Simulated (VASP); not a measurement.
# BP: energy above the lowest point against volume scale, fitted and tested on a withheld row

System: BP, 1 B and 1 P in the cell, space group F-43m. From the study “A VASP study of BP (LDA): structure first, properties next”.

Method: LDA; plane waves and PAW (B, P) (VASP 6.6.1). Settings shared by all rows: PAW datasets (B, P), PAW release LDA 64, 10×10×10 k-mesh, ENCUT 420 eV, ISMEAR 0, SIGMA 0.05 eV. Semilocal functionals usually underestimate gaps. No search among competing phases was made, and a listed structure need not be the one stable at ambient conditions. All values are for a static lattice at zero temperature.

Results; the value marked ? is withheld:

| volume scale | energy above the lowest point (meV/atom) |
| --- | --- |
| 0.94 | 24.65 |
| 0.96 | 10.62 |
| 0.98 | 2.58 |
| 1 | 0.00 |
| 1.02 | ? |
| 1.04 | 9.25 |
| 1.06 | 20.23 |

**Question.** What energy above the lowest point should the row at volume scale = 1.02 hold? Fit a suitable law to the other rows.

**Law.** Energy against volume follows the Birch–Murnaghan form, which is a polynomial in the Eulerian strain: third order, a cubic in t = (V/1)^(−2/3) − 1. In symbols, E = c0 + c1 t + c2 t² + c3 t³, with energy above the lowest point in meV/atom.

**Fit.** Least squares on 6 rows gives c0 = -0.0011207, c1 = 2.0802, c2 = 13924.3 and c3 = -1748.04.

| volume scale | t | computed | fit | computed − fit |
| --- | --- | --- | --- | --- |
| 0.94 | 0.042113 | 24.65 | 24.651 | -0.001 |
| 0.96 | 0.027588 | 10.62 | 10.618 | 0.002 |
| 0.98 | 0.01356 | 2.58 | 2.583 | -0.003 |
| 1 | 0 | 0.00 | -0.001 | 0.001 |
| 1.04 | -0.025808 | 9.25 | 9.250 | 0.000 |
| 1.06 | -0.038101 | 20.23 | 20.230 | 0.000 |

The slope vanishes at t = -7.47e-5, so the minimum lies at V = 1 × (1 + t)^(−3/2) = 1.

**Prediction.** At volume scale = 1.02, t = -0.013115, so the law predicts 2.371 meV/atom. The computed value is 2.37 meV/atom, within one unit of its last digit of the prediction. The row lies between fitted rows, so this is an interpolation. The miss is of the size of the rounding of the printed values.

Wall times in the study that this comes from, which may hold more runs than are used here (VASP, SCF, LDA, BP, 2 atoms, k-mesh 10×10×10, cutoff 420 eV): 6 runs, 5 to 7 s each, on 2 MPI ranks of Intel Xeon Platinum 8488C (Sapphire Rapids), shared host.

[Hosts, paths, dates, database ids (printed as entryN), source tags and the programs' standing remarks are cut or masked in the printed files.]

[A measured line is paired with the nearest computed mode of its activity, which favours agreement.]

[In band tables of VASP the shares of atoms and orbitals are scaled to a sum of 1 inside the atoms' spheres.]
